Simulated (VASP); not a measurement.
# LaPd3 (Pm-3m) in VASP: electric field gradients with r2SCAN

Aim: the electric field gradients of LaPd3 with r2SCAN.

Everything below comes from runs of VASP 6.6.1. Logs are shortened: lines on timing, memory, paths and dates and some standing lists are left out, and cuts for length are marked.

**1. The cell of the first run**

Symmetry: Pm-3m, No. 221, cubic system. Conventional cell: a = 4.203 Å, b = 4.203 Å, c = 4.203 Å, α = 90.00°, β = 90.00°, γ = 90.00°. Within 3.9 Å of La (site symmetry m-3m) lie 12 Pd at 2.97 Å. Pd (site symmetry 4/mmm) has 4 La at 2.97 Å and 8 Pd at 2.97 Å within 3.9 Å.

**2. Electric field gradients, r2SCAN**

The input, POSCAR:

```
LaPd3
1.0
    4.2026620300      0.0000000000      0.0000000000
    0.0000000000      4.2026620300      0.0000000000
    0.0000000000      0.0000000000      4.2026620300
La Pd
1 3
Direct
    0.0000000000      0.0000000000      0.0000000000
    0.5000000000      0.0000000000      0.5000000000
    0.0000000000      0.5000000000      0.5000000000
    0.5000000000      0.5000000000      0.0000000000
```

The input, INCAR.step1:

```
SYSTEM = LaPd3
PREC = Accurate ; ENCUT = 520
ISMEAR = -1 ; SIGMA = 0.05
LREAL = .False. ; LASPH = .True.
NELM = 100 ; NBANDS = 28
GGA = PE ; ALGO = Normal
EDIFF = 1E-4 ; LWAVE = .True.
LCHARG = .False.
```

The input, INCAR.step2:

```
SYSTEM = LaPd3
PREC = Accurate ; ENCUT = 520
EDIFF = 1E-8 ; ISMEAR = -1
SIGMA = 0.05 ; LREAL = .False.
LASPH = .True. ; NELM = 100
ALGO = Normal ; ISIF = 2
LWAVE = .False. ; LCHARG = .False.
METAGGA = R2SCAN ; LMIXTAU = .True.
LEFG = .True. ; NBANDS = 28
ISTART = 1
```

The input, KPOINTS:

```
regular mesh
0
Gamma
  8 8 8
  0 0 0
```

Potentials or basis: VASP PAW PBE potentials, release 64 (La, Pd).

Started as:

```sh
cat potpaw_PBE.64/La/POTCAR potpaw_PBE.64/Pd/POTCAR > POTCAR
cp INCAR.step1 INCAR
mpirun -np 1 vasp_std > vasp.out
cp INCAR.step2 INCAR
mpirun -np 1 vasp_std > vasp.out
```

OUTCAR:

```text
SYSTEM = LaPd3
   PREC = Accurate
   ENCUT = 520
   EDIFF = 1E-8
   ISMEAR = -1
   LREAL = .False.
   LASPH = .True.
   NELM = 100
   ISIF = 2
   METAGGA = R2SCAN
   ISTART = 1

 ion  position               nearest neighbor table
   1  0.000  0.000  0.000-   2 2.97   3 2.97   4 2.97   2 2.97   3 2.97   3 2.97   4 2.97   3 2.97
                             2 2.97   4 2.97   2 2.97   4 2.97
   2  0.500  0.000  0.500-   1 2.97   3 2.97   4 2.97   1 2.97   4 2.97   3 2.97   4 2.97   4 2.97
                             1 2.97   3 2.97   1 2.97   3 2.97
   3  0.000  0.500  0.500-   1 2.97   2 2.97   4 2.97   1 2.97   4 2.97   1 2.97   2 2.97   1 2.97
                             2 2.97   4 2.97   4 2.97   2 2.97
   4  0.500  0.500  0.000-   1 2.97   2 2.97   3 2.97   2 2.97   3 2.97   1 2.97   2 2.97   2 2.97
                             1 2.97   3 2.97   3 2.97   1 2.97

  LATTYP: Found a simple cubic cell.
 ALAT       =     4.2026620300

  Lattice vectors:

 A1 = (   4.2026620300,   0.0000000000,   0.0000000000)
 A2 = (   0.0000000000,   4.2026620300,   0.0000000000)
 A3 = (   0.0000000000,   0.0000000000,   4.2026620300)

Analysis of symmetry for initial positions (statically):
=====================================================================
 Subroutine PRICEL returns:
 Original cell was already a primitive cell.

 Routine SETGRP: Setting up the symmetry group for a
 simple cubic supercell.

 Subroutine GETGRP returns: Found 48 space group operations
 (whereof 48 operations were pure point group operations)
 out of a pool of 48 trial point group operations.

The static configuration has the point symmetry O_h .

Analysis of symmetry for dynamics (positions and initial velocities):
=====================================================================
 Subroutine PRICEL returns:
 Original cell was already a primitive cell.

 Routine SETGRP: Setting up the symmetry group for a
 simple cubic supercell.

 Subroutine GETGRP returns: Found 48 space group operations
 (whereof 48 operations were pure point group operations)
 out of a pool of 48 trial point group operations.

The dynamic configuration has the point symmetry O_h .

 Subroutine INISYM returns: Found 48 space group operations
 (whereof 48 operations are pure point group operations),
 and found     1 'primitive' translations

----------------------------------------------------------------------------------------

                                     Primitive cell

  volume of cell :      74.2290

  direct lattice vectors                    reciprocal lattice vectors
     4.202662030  0.000000000  0.000000000     0.237944425  0.000000000  0.000000000
     0.000000000  4.202662030  0.000000000     0.000000000  0.237944425  0.000000000
     0.000000000  0.000000000  4.202662030     0.000000000  0.000000000  0.237944425

  length of vectors
     4.202662030  4.202662030  4.202662030     0.237944425  0.237944425  0.237944425

  position of ions in fractional coordinates (direct lattice)
     0.000000000  0.000000000  0.000000000
     0.500000000  0.000000000  0.500000000
     0.000000000  0.500000000  0.500000000
     0.500000000  0.500000000  0.000000000

  ion indices of the primitive-cell ions
   primitive index   ion index
                 1           1
                 2           2
                 3           3
                 4           4

----------------------------------------------------------------------------------------

 KPOINTS: regular mesh

Automatic generation of k-mesh.
 Grid dimensions read from file:
 generate k-points for:    8    8    8

 Generating k-lattice:

  Cartesian coordinates                     Fractional coordinates (reciprocal lattice)
     0.029743053  0.000000000  0.000000000     0.125000000  0.000000000  0.000000000
     0.000000000  0.029743053  0.000000000     0.000000000  0.125000000  0.000000000
     0.000000000  0.000000000  0.029743053     0.000000000  0.000000000  0.125000000

  Length of vectors
     0.029743053  0.029743053  0.029743053

  Shift w.r.t. Gamma in fractional coordinates (k-lattice)
     0.000000000  0.000000000  0.000000000

 Subroutine IBZKPT returns following result:
 ===========================================

 Found     35 irreducible k-points:

 Following reciprocal coordinates:
            Coordinates               Weight
  0.000000  0.000000  0.000000      1.000000
  0.125000  0.000000  0.000000      6.000000
  0.250000  0.000000  0.000000      6.000000
  0.375000  0.000000  0.000000      6.000000
  0.500000  0.000000  0.000000      3.000000
  0.125000  0.125000  0.000000     12.000000
[... 16 lines left out ...]
  0.375000  0.375000  0.125000     24.000000
  0.500000  0.375000  0.125000     24.000000
 [... further k-points ...]
   k-points           NKPTS =     35   k-points in BZ     NKDIM =     35   number of bands    NBANDS=     28
   number of dos      NEDOS =    301   number of ions     NIONS =      4
   total plane-waves  NPLWV =  32768
   dimension x,y,z NGX =    32 NGY =   32 NGZ =   32
   dimension x,y,z NGXF=    64 NGYF=   64 NGZF=   64
   ions per type =               1   3
   NGX,Y,Z   is equivalent  to a cutoff of  12.66, 12.66, 12.66 a.u.
   NGXF,Y,Z  is equivalent  to a cutoff of  25.32, 25.32, 25.32 a.u.
 SYSTEM =  LaPd3
   PREC   = accura    normal or accurate (medium, high low for compatibility)
   ISTART =      1    job   : 0-new  1-cont  2-samecut
   ICHARG =      0    charge: 1-file 2-atom 10-const
   ISPIN  =      1    spin polarized calculation?
   LNONCOLLINEAR =      F non collinear calculations
   LSORBIT =      F    spin-orbit coupling
   LASPH  =      T    aspherical Exc in radial PAW
   ENCUT  =  520.0 eV  38.22 Ry    6.18 a.u.   7.81  7.81  7.81*2*pi/ulx,y,z
   NELM   =    100;   NELMIN=  2; NELMDL=  0     # of ELM steps
   EDIFF  = 0.1E-07   stopping-criterion for ELM
   LREAL  =      F    real-space projection
   EDIFFG = 0.1E-06   stopping-criterion for IOM
   NSW    =      0    number of steps for IOM
   IBRION =     -1    ionic relax: 0-MD 1-quasi-New 2-CG
   NFREE  =      0    steps in history (QN), initial steepest desc. (CG)
   ISIF   =      2    stress and relaxation
   ISYM   =      2    0-nonsym 1-usesym 2-fastsym
   POTIM  = 0.5000    time-step for ionic-motion
   TEBEG  =    0.0;   TEEND  =   0.0 temperature during run
   PSTRESS=    0.0 pullay stress
   NELECT =      41.0000    total number of electrons
   NUPDOWN=      -1.0000    fix difference up-down
   EMIN   =  10.00;   EMAX   =-10.00  energy-range for DOS
   EFERMI =   0.00;   METHOD = LEGACY
   ISMEAR =    -1;   SIGMA  =   0.05  broadening in eV -4-tet -1-fermi 0-gaus
   EFERMI_NEDOS =   21; number of points for ismear=-14 and -15
   IALGO  =     38    algorithm
   IMIX   =      4    mixing-type and parameters
     AMIX     =   0.40;   BMIX     =  1.00
     AMIX_MAG =   1.60;   BMIX_MAG =  1.00
  volume/ion in A,a.u.               =      18.56       125.23
  Fermi-wavevector in a.u.,A,eV,Ry     =   1.343213  2.538305 24.547930  1.804222
  Thomas-Fermi vector in A             =   2.471305
   LORBIT       =      0    0 simple, 1 ext, 2 COOP (PROOUT), +10 PAW based schemes
   METAGGA = R2SCAN    functional components
   LHFCALC =     F    Hartree Fock is set to
   AEXX    =    0.0000 exact exchange contribution
   IVDW    =     0    specifies the selected vdW correction
   LEPSILON=     F    determine dielectric tensor
   LRPA    =     F    only Hartree local field effects (RPA)
 non-spin polarized calculation
  energy-cutoff  :      520.00
  volume of cell :       74.23
 maximum number of plane-waves:      2021
 NGX is ok and might be reduce to    32
   NGX = 15   NGY = 15   NGZ = 15

 number of electron      41.0000014 magnetization

 Free energy of the ion-electron system (eV)
  ---------------------------------------------------
  ext. energy  EPLUGINS =         0.00000000
  ---------------------------------------------------
  free energy    TOTEN  =      -101.93337839 eV

  energy without entropy =     -101.92534760  energy(sigma->0) =     -101.92936299

 E-fermi :   9.5552     XC(G=0): -12.8918

 val. band max:        9.4947965982   @ k =   0.3750   0.3750   0.1250
 cond. band min:       9.5818194141   @ k =   0.5000   0.5000   0.1250
 fundamental gap:      0.0870228159
 Fermi energy:         9.5551611532

 k-point     1 :       0.0000    0.0000    0.0000
  band No.  band energies     occupation
      1     -23.2806      2.00000
      2      -6.6064      2.00000
      3      -6.6064      2.00000
      4      -6.6064      2.00000
      5       4.0214      2.00000
      6       4.6323      2.00000
[... 20 lines left out ...]
     27      13.0961      0.00000
     28      13.0961      0.00000

 k-point     2 :       0.1250    0.0000    0.0000
  band No.  band energies     occupation
      1     -23.2762      2.00000
      2      -6.6821      2.00000
      3      -6.6139      2.00000
      4      -6.6139      2.00000
      5       4.2248      2.00000
      6       4.7521      2.00000
[... 20 lines left out ...]
     27      13.1369      0.00000
     28      13.1942      0.00000

 k-point     3 :       0.2500    0.0000    0.0000
  band No.  band energies     occupation
      1     -23.2653      2.00000
      2      -6.8576      2.00000
      3      -6.6318      2.00000
      4      -6.6318      2.00000
      5       4.7506      2.00000
      6       5.0856      2.00000
[... 20 lines left out ...]
     27      13.0248      0.00000
     28      13.2558      0.00000

 k-point     4 :       0.3750    0.0000    0.0000
  band No.  band energies     occupation
      1     -23.2544      2.00000
      2      -7.0241      2.00000
      3      -6.6496      2.00000
      4      -6.6496      2.00000
      5       5.4057      2.00000
      6       5.5272      2.00000
[... 578 lines left out ...]
     27      13.1893      0.00000
     28      13.2680      0.00000

 k-point    23 :       0.3750    0.3750    0.1250
  band No.  band energies     occupation
      1     -23.2353      2.00000
      2      -6.9535      2.00000
      3      -6.9132      2.00000
      4      -6.7123      2.00000
      5       5.7174      2.00000
      6       5.7934      2.00000
[... 20 lines left out ...]
     27      13.1938      0.00000
     28      13.3058      0.00000

 k-point    24 :       0.5000    0.3750    0.1250
  band No.  band energies     occupation
      1     -23.2325      2.00000
      2      -6.9772      2.00000
      3      -6.9199      2.00000
      4      -6.7158      2.00000
      5       5.7681      2.00000
      6       5.9341      2.00000
[... 20 lines left out ...]
     27      13.1945      0.00000
     28      13.3230      0.00000

 [... further k-points ...]
[... 5 lines left out ...]
  --------------------------------------------------------------------------------------
  -------------------------------------------------------------------------------------
  Total       -0.0015848     -0.0015848     -0.0015848      0.0000000     -0.0000000     -0.0000000
  in kB       -0.0342069     -0.0342069     -0.0342069      0.0000000     -0.0000000     -0.0000000
  external PRESSURE =      -0.0342069 kB  Pullay stress =       0.0000000 kB

 VOLUME and BASIS-vectors are now :
 -----------------------------------------------------------------------------
  energy-cutoff  :      520.00
  volume of cell :       74.23
      direct lattice vectors                 reciprocal lattice vectors
     4.202662030  0.000000000  0.000000000     0.237944425  0.000000000  0.000000000
     0.000000000  4.202662030  0.000000000     0.000000000  0.237944425  0.000000000
     0.000000000  0.000000000  4.202662030     0.000000000  0.000000000  0.237944425

 POSITION                                       TOTAL-FORCE (eV/Angst)
 -----------------------------------------------------------------------------------
      0.00000      0.00000      0.00000         0.000000      0.000000      0.000000
      2.10133      0.00000      2.10133         0.000000      0.000000      0.000000
      0.00000      2.10133      2.10133         0.000000      0.000000      0.000000
      2.10133      2.10133      0.00000         0.000000      0.000000      0.000000
 -----------------------------------------------------------------------------------
    total drift:                                0.000000     -0.000000     -0.000000

  FREE ENERGIE OF THE ION-ELECTRON SYSTEM (eV)
  ---------------------------------------------------
  free  energy   TOTEN  =      -101.9333783911 eV

  energy  without entropy=     -101.9253475974  energy(sigma->0) =     -101.92936299

 Electric field gradients (V/A^2)
---------------------------------------------------------------------
 ion       V_xx      V_yy      V_zz      V_xy      V_xz      V_yz
---------------------------------------------------------------------
   1       0.000    -0.000     0.000    -0.000     0.000     0.000
   2      39.362   -78.724    39.362    -0.000     0.000     0.000
   3     -78.724    39.362    39.362    -0.000     0.000    -0.000
   4      39.362    39.362   -78.724     0.000     0.000     0.000
---------------------------------------------------------------------

 Electric field gradients after diagonalization (V/A^2)
 (convention: |V_zz| > |V_xx| > |V_yy|)
----------------------------------------------------------------------
 ion       V_xx      V_yy      V_zz     asymmetry (V_yy - V_xx)/ V_zz
----------------------------------------------------------------------
   1       0.000    -0.000     0.000      -0.256
   2      39.362    39.362   -78.724       0.000
   3      39.362    39.362   -78.724       0.000
   4      39.362    39.362   -78.724       0.000
----------------------------------------------------------------------

           NMR quadrupolar parameters

 Cq : quadrupolar parameter    Cq=e*Q*V_zz/h
 eta: asymmetry parameters     (V_yy - V_xx)/ V_zz
 Q  : nuclear electric quadrupole moment in mb (millibarn)
----------------------------------------------------------------------
 ion       Cq(MHz)       eta       Q (mb)
----------------------------------------------------------------------
   1       0.000      -0.256       1.000
   2      -0.190       0.000       1.000
   3      -0.190       0.000       1.000
   4      -0.190       0.000       1.000
----------------------------------------------------------------------
```

It took 2.5 min on 1 thread of Intel Xeon Platinum 8488C (Sapphire Rapids), shared host; peak memory 0.24 GiB.

What came out:

- Free energy: -101.9334 eV
- Pressure: 0.0 GPa
- Band gap on the k mesh: zero (an odd number of electrons rules out a gap without spin polarisation)
- Largest electric field gradient by atom: La +0.0; Pd -78.7 V/Å²

Electric field gradients, principal values (V/Å²):
```
atom   least  middle  greatest (by size)
1 La   0.000   0.000               0.000
2 Pd  39.362  39.362             -78.724
3 Pd  39.362  39.362             -78.724
4 Pd  39.362  39.362             -78.724
```

Caveat: without QUAD_EFG the Cq values of the log hold for a quadrupole moment of 1 mb, not for the nuclei; the PAW data sets were made with another functional, which shifts forces and pressure a little; spin-orbit coupling is left out, which moves the levels of the heavy elements.

The gap in the log of VASP goes by the Fermi energy; the results here count the filled bands.